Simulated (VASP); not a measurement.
# HfSiSe (P4/nmm) in VASP: single point with r2SCAN

Aim: the single point of HfSiSe with r2SCAN.

All numbers are computed with VASP 6.6.1; they aren't measurements. Logs are shortened: lines on timing, memory, paths and dates and some standing lists are left out, and cuts for length are marked.

### 1 The cell of the first run

The structure is tetragonal, space group P4/nmm (No. 129). Conventional cell: a = 3.538 Å, b = 3.538 Å, c = 9.115 Å, α = 90.00°, β = 90.00°, γ = 90.00°. Within 3.8 Å of Hf (site symmetry 4mm) lie 5 Se at 2.74 to 3.74 Å and 4 Si at 2.77 Å and 4 Hf at 3.54 Å. Si (site symmetry -4m2) has 4 Si at 2.50 Å and 4 Hf at 2.77 Å within 3.3 Å. Within 3.8 Å of Se (site symmetry 4mm) lie 5 Hf at 2.74 to 3.74 Å and 8 Se at 3.54 to 3.62 Å and 4 Si at 3.70 Å.

### 2 Single point, r2SCAN

The input, POSCAR:

```
HfSiSe
1.0
    3.5375862820      0.0000000000      0.0000000000
    0.0000000000      3.5375862820      0.0000000000
    0.0000000000      0.0000000000      9.1145688687
Hf Si Se
2 2 2
Direct
    0.0000000000      0.5000000000      0.2333764780
    0.5000000000      0.0000000000      0.7666235220
    0.0000000000      0.0000000000      0.0000000000
    0.5000000000      0.5000000000      0.0000000000
    0.0000000000      0.5000000000      0.6432326821
    0.5000000000      0.0000000000      0.3567673179
```

The input, INCAR.step1:

```
ALGO = Normal
EDIFF = 1E-4
ENCUT = 520
GGA = PE
ISMEAR = 0
LASPH = T
LCHARG = F
LREAL = F
LWAVE = T
NBANDS = 29
NELM = 60
PREC = Accurate
SIGMA = 0.1
```

The input, INCAR.step2:

```
ALGO = Normal
EDIFF = 1E-7
ENCUT = 520
ISIF = 2
ISMEAR = 0
ISTART = 1
LASPH = T
LCHARG = T
LELF = T
LMIXTAU = T
LREAL = F
LVHAR = T
LWAVE = F
METAGGA = R2SCAN
NBANDS = 29
NELM = 60
PREC = Accurate
SIGMA = 0.1
```

The input, KPOINTS:

```
k-points
0
Gamma
  10 10 4
```

Potentials or basis: VASP PAW PBE potentials, release 64 (Hf_pv, Si, Se).

The run is started by

```sh
cat potpaw_PBE.64/Hf_pv/POTCAR potpaw_PBE.64/Si/POTCAR potpaw_PBE.64/Se/POTCAR > POTCAR
cp INCAR.step1 INCAR
mpirun -np 1 vasp_std > vasp.out
cp INCAR.step2 INCAR
mpirun -np 1 vasp_std > vasp.out
```

OUTCAR:

```text
EDIFF = 1E-7
   ENCUT = 520
   ISIF = 2
   ISMEAR = 0
   ISTART = 1
   LASPH = T
   LREAL = F
   METAGGA = R2SCAN
   NELM = 60
   PREC = Accurate

 ion  position               nearest neighbor table
   1  0.000  0.500  0.233-   6 2.74   6 2.74   6 2.74   6 2.74   4 2.77   4 2.77   3 2.77   3 2.77

   2  0.500  0.000  0.767-   5 2.74   5 2.74   5 2.74   5 2.74   4 2.77   3 2.77   3 2.77   4 2.77

   3  0.000  0.000  0.000-   4 2.50   4 2.50   4 2.50   4 2.50   2 2.77   2 2.77   1 2.77   1 2.77

   4  0.500  0.500  0.000-   3 2.50   3 2.50   3 2.50   3 2.50   2 2.77   1 2.77   1 2.77   2 2.77

   5  0.000  0.500  0.643-   2 2.74   2 2.74   2 2.74   2 2.74
   6  0.500  0.000  0.357-   1 2.74   1 2.74   1 2.74   1 2.74

  LATTYP: Found a simple tetragonal cell.
 ALAT       =     3.5375862820
 C/A-ratio  =     2.5764937282

  Lattice vectors:

 A1 = (   3.5375862820,   0.0000000000,   0.0000000000)
 A2 = (   0.0000000000,   3.5375862820,   0.0000000000)
 A3 = (   0.0000000000,   0.0000000000,   9.1145688687)

Analysis of symmetry for initial positions (statically):
=====================================================================
 Subroutine PRICEL returns:
 Original cell was already a primitive cell.

 Routine SETGRP: Setting up the symmetry group for a
 simple tetragonal supercell.

 Subroutine GETGRP returns: Found 16 space group operations
 (whereof  8 operations were pure point group operations)
 out of a pool of 16 trial point group operations.

The static configuration has the point symmetry D_2d.
 The point group associated with its full space group is D_4h.

Analysis of symmetry for dynamics (positions and initial velocities):
=====================================================================
 Subroutine PRICEL returns:
 Original cell was already a primitive cell.

 Routine SETGRP: Setting up the symmetry group for a
 simple tetragonal supercell.

 Subroutine GETGRP returns: Found 16 space group operations
 (whereof  8 operations were pure point group operations)
 out of a pool of 16 trial point group operations.

The dynamic configuration has the point symmetry D_2d.
 The point group associated with its full space group is D_4h.

 Subroutine INISYM returns: Found 16 space group operations
 (whereof  8 operations are pure point group operations),
 and found     1 'primitive' translations

----------------------------------------------------------------------------------------

                                     Primitive cell

  volume of cell :     114.0644

  direct lattice vectors                    reciprocal lattice vectors
     3.537586282  0.000000000  0.000000000     0.282678618  0.000000000  0.000000000
     0.000000000  3.537586282  0.000000000     0.000000000  0.282678618  0.000000000
     0.000000000  0.000000000  9.114568869     0.000000000  0.000000000  0.109714460

  length of vectors
     3.537586282  3.537586282  9.114568869     0.282678618  0.282678618  0.109714460

  position of ions in fractional coordinates (direct lattice)
     0.000000000  0.500000000  0.233376478
     0.500000000  0.000000000  0.766623522
     0.000000000  0.000000000  0.000000000
     0.500000000  0.500000000  0.000000000
     0.000000000  0.500000000  0.643232682
     0.500000000  0.000000000  0.356767318

  ion indices of the primitive-cell ions
   primitive index   ion index
                 1           1
                 2           2
                 3           3
                 4           4
                 5           5
                 6           6

----------------------------------------------------------------------------------------

 KPOINTS: k-points

Automatic generation of k-mesh.
 Grid dimensions read from file:
 generate k-points for:   10   10    4

 Generating k-lattice:

  Cartesian coordinates                     Fractional coordinates (reciprocal lattice)
     0.028267862  0.000000000  0.000000000     0.100000000  0.000000000  0.000000000
     0.000000000  0.028267862  0.000000000     0.000000000  0.100000000  0.000000000
     0.000000000  0.000000000  0.027428615     0.000000000  0.000000000  0.250000000

  Length of vectors
     0.028267862  0.028267862  0.027428615

  Shift w.r.t. Gamma in fractional coordinates (k-lattice)
     0.000000000  0.000000000  0.000000000

 Subroutine IBZKPT returns following result:
 ===========================================

 Found     63 irreducible k-points:

 Following reciprocal coordinates:
            Coordinates               Weight
  0.000000  0.000000  0.000000      1.000000
  0.100000  0.000000  0.000000      4.000000
  0.200000  0.000000  0.000000      4.000000
  0.300000  0.000000  0.000000      4.000000
  0.400000  0.000000  0.000000      4.000000
  0.500000  0.000000  0.000000      2.000000
[... 16 lines left out ...]
  0.100000  0.000000  0.250000      8.000000
  0.200000  0.000000  0.250000      8.000000
 [... further k-points ...]
   k-points           NKPTS =     63   k-points in BZ     NKDIM =     63   number of bands    NBANDS=     29
   number of dos      NEDOS =    301   number of ions     NIONS =      6
   total plane-waves  NPLWV =  54880
   dimension x,y,z NGX =    28 NGY =   28 NGZ =   70
   dimension x,y,z NGXF=    56 NGYF=   56 NGZF=  140
   ions per type =               2   2   2
   NGX,Y,Z   is equivalent  to a cutoff of  13.16, 13.16, 12.77 a.u.
   NGXF,Y,Z  is equivalent  to a cutoff of  26.32, 26.32, 25.54 a.u.
 SYSTEM =  unknown system
   PREC   = accura    normal or accurate (medium, high low for compatibility)
   ISTART =      1    job   : 0-new  1-cont  2-samecut
   ICHARG =      0    charge: 1-file 2-atom 10-const
   ISPIN  =      1    spin polarized calculation?
   LNONCOLLINEAR =      F non collinear calculations
   LSORBIT =      F    spin-orbit coupling
   LASPH  =      T    aspherical Exc in radial PAW
   ENCUT  =  520.0 eV  38.22 Ry    6.18 a.u.   6.58  6.58 16.95*2*pi/ulx,y,z
   NELM   =     60;   NELMIN=  2; NELMDL=  0     # of ELM steps
   EDIFF  = 0.1E-06   stopping-criterion for ELM
   LREAL  =      F    real-space projection
   EDIFFG = 0.1E-05   stopping-criterion for IOM
   NSW    =      0    number of steps for IOM
   IBRION =     -1    ionic relax: 0-MD 1-quasi-New 2-CG
   NFREE  =      0    steps in history (QN), initial steepest desc. (CG)
   ISIF   =      2    stress and relaxation
   ISYM   =      2    0-nonsym 1-usesym 2-fastsym
   POTIM  = 0.5000    time-step for ionic-motion
   TEBEG  =    0.0;   TEEND  =   0.0 temperature during run
   PSTRESS=    0.0 pullay stress
   NELECT =      40.0000    total number of electrons
   NUPDOWN=      -1.0000    fix difference up-down
   EMIN   =  10.00;   EMAX   =-10.00  energy-range for DOS
   EFERMI =   0.00;   METHOD = LEGACY
   ISMEAR =     0;   SIGMA  =   0.10  broadening in eV -4-tet -1-fermi 0-gaus
   EFERMI_NEDOS =   21; number of points for ismear=-14 and -15
   IALGO  =     38    algorithm
   IMIX   =      4    mixing-type and parameters
     AMIX     =   0.40;   BMIX     =  1.00
     AMIX_MAG =   1.60;   BMIX_MAG =  1.00
  volume/ion in A,a.u.               =      19.01       128.29
  Fermi-wavevector in a.u.,A,eV,Ry     =   1.154458  2.181609 18.133477  1.332773
  Thomas-Fermi vector in A             =   2.291094
   LORBIT       =      0    0 simple, 1 ext, 2 COOP (PROOUT), +10 PAW based schemes
   METAGGA = R2SCAN    functional components
   LHFCALC =     F    Hartree Fock is set to
   AEXX    =    0.0000 exact exchange contribution
   IVDW    =     0    specifies the selected vdW correction
   LEPSILON=     F    determine dielectric tensor
   LRPA    =     F    only Hartree local field effects (RPA)
 non-spin polarized calculation
 Gauss-broadening in eV      SIGMA  =   0.10
  energy-cutoff  :      520.00
  volume of cell :      114.06
 maximum number of plane-waves:      3098
 NGX is ok and might be reduce to    28
   NGX = 13   NGY = 13   NGZ = 33

 number of electron      40.0000000 magnetization

 Free energy of the ion-electron system (eV)
  ---------------------------------------------------
  ext. energy  EPLUGINS =         0.00000000
  ---------------------------------------------------
  free energy    TOTEN  =      -143.09064601 eV

  energy without entropy =     -143.08639028  energy(sigma->0) =     -143.08851815

 E-fermi :   6.4489     XC(G=0): -11.4206

 val. band max:        6.4078339899   @ k =   0.2000   0.2000   0.2500
 cond. band min:       6.4824015777   @ k =   0.5000   0.0000   0.2500
 fundamental gap:      0.0745675878
 Fermi energy:         6.4488751779

 k-point     1 :       0.0000    0.0000    0.0000
  band No.  band energies     occupation
      1     -26.0489      2.00000
      2     -26.0367      2.00000
      3     -25.8882      2.00000
      4     -25.8882      2.00000
      5     -25.8873      2.00000
      6     -25.8873      2.00000
[... 21 lines left out ...]
     28      10.3577      0.00000
     29      10.5344      0.00000

 k-point     2 :       0.1000    0.0000    0.0000
  band No.  band energies     occupation
      1     -26.0465      2.00000
      2     -26.0349      2.00000
      3     -25.9048      2.00000
      4     -25.9041      2.00000
      5     -25.8865      2.00000
      6     -25.8857      2.00000
[... 21 lines left out ...]
     28      10.2348      0.00000
     29      10.6587      0.00000

 k-point     3 :       0.2000    0.0000    0.0000
  band No.  band energies     occupation
      1     -26.0400      2.00000
      2     -26.0302      2.00000
      3     -25.9481      2.00000
      4     -25.9476      2.00000
      5     -25.8821      2.00000
      6     -25.8814      2.00000
[... 638 lines left out ...]
      5     -25.8864      2.00000
      6     -25.8857      2.00000
[... 21 lines left out ...]
     28      10.5504      0.00000
     29      10.8544      0.00000

 k-point    24 :       0.2000    0.0000    0.2500
  band No.  band energies     occupation
      1     -26.0394      2.00000
      2     -26.0308      2.00000
      3     -25.9480      2.00000
      4     -25.9477      2.00000
      5     -25.8820      2.00000
      6     -25.8814      2.00000
[... 21 lines left out ...]
     28      10.0919      0.00000
     29      11.2323      0.00000

 [... further k-points ...]

------------------------ aborting loop because EDIFF is reached ----------------------------------------

  FORCE on cell =-STRESS in cart. coord.  units (eV):
  Direction    XX          YY          ZZ          XY          YZ          ZX
  --------------------------------------------------------------------------------------
  -------------------------------------------------------------------------------------
  Total       -0.3742442     -0.3742442     -0.2957888      0.0000000      0.0000000      0.0000000
  in kB       -5.2567278     -5.2567278     -4.1547233      0.0000000      0.0000000      0.0000000
  external PRESSURE =      -4.8893930 kB  Pullay stress =       0.0000000 kB

 VOLUME and BASIS-vectors are now :
 -----------------------------------------------------------------------------
  energy-cutoff  :      520.00
  volume of cell :      114.06
      direct lattice vectors                 reciprocal lattice vectors
     3.537586282  0.000000000  0.000000000     0.282678618  0.000000000  0.000000000
     0.000000000  3.537586282  0.000000000     0.000000000  0.282678618  0.000000000
     0.000000000  0.000000000  9.114568869     0.000000000  0.000000000  0.109714460

 POSITION                                       TOTAL-FORCE (eV/Angst)
 -----------------------------------------------------------------------------------
      0.00000      1.76879      2.12713        -0.000000      0.000000     -0.006978
      1.76879      0.00000      6.98744         0.000000      0.000000      0.006978
      0.00000      0.00000      0.00000         0.000000      0.000000      0.000000
      1.76879      1.76879      0.00000         0.000000     -0.000000      0.000000
      0.00000      1.76879      5.86279         0.000000      0.000000      0.037445
      1.76879      0.00000      3.25178         0.000000     -0.000000     -0.037445
 -----------------------------------------------------------------------------------
    total drift:                               -0.000000      0.000000      0.000000

  FREE ENERGIE OF THE ION-ELECTRON SYSTEM (eV)
  ---------------------------------------------------
  free  energy   TOTEN  =      -143.0906460127 eV

  energy  without entropy=     -143.0863902802  energy(sigma->0) =     -143.08851815
```

It took 14 min on 1 thread of Intel Xeon Platinum 8375C at 2.90GHz (Ice Lake), shared host; peak memory 0.37 GiB.

What came out:

```yaml
Free_energy: -143.0906 eV
Pressure: -0.5 GPa
Largest_force: 0.037 eV/Å
Band_gap_on_the_k_mesh: zero (bands 20 and 21 overlap by 0.15 eV)
```

Forces on the atoms (eV/Å):
```
Hf   0.000  0.000 -0.007
Hf   0.000  0.000  0.007
Si   0.000  0.000  0.000
Si   0.000  0.000  0.000
Se   0.000  0.000  0.037
Se   0.000  0.000 -0.037
```

Caveat: the PAW data sets were made with another functional, which shifts forces and pressure a little; spin-orbit coupling is left out, which moves the levels of the heavy elements.
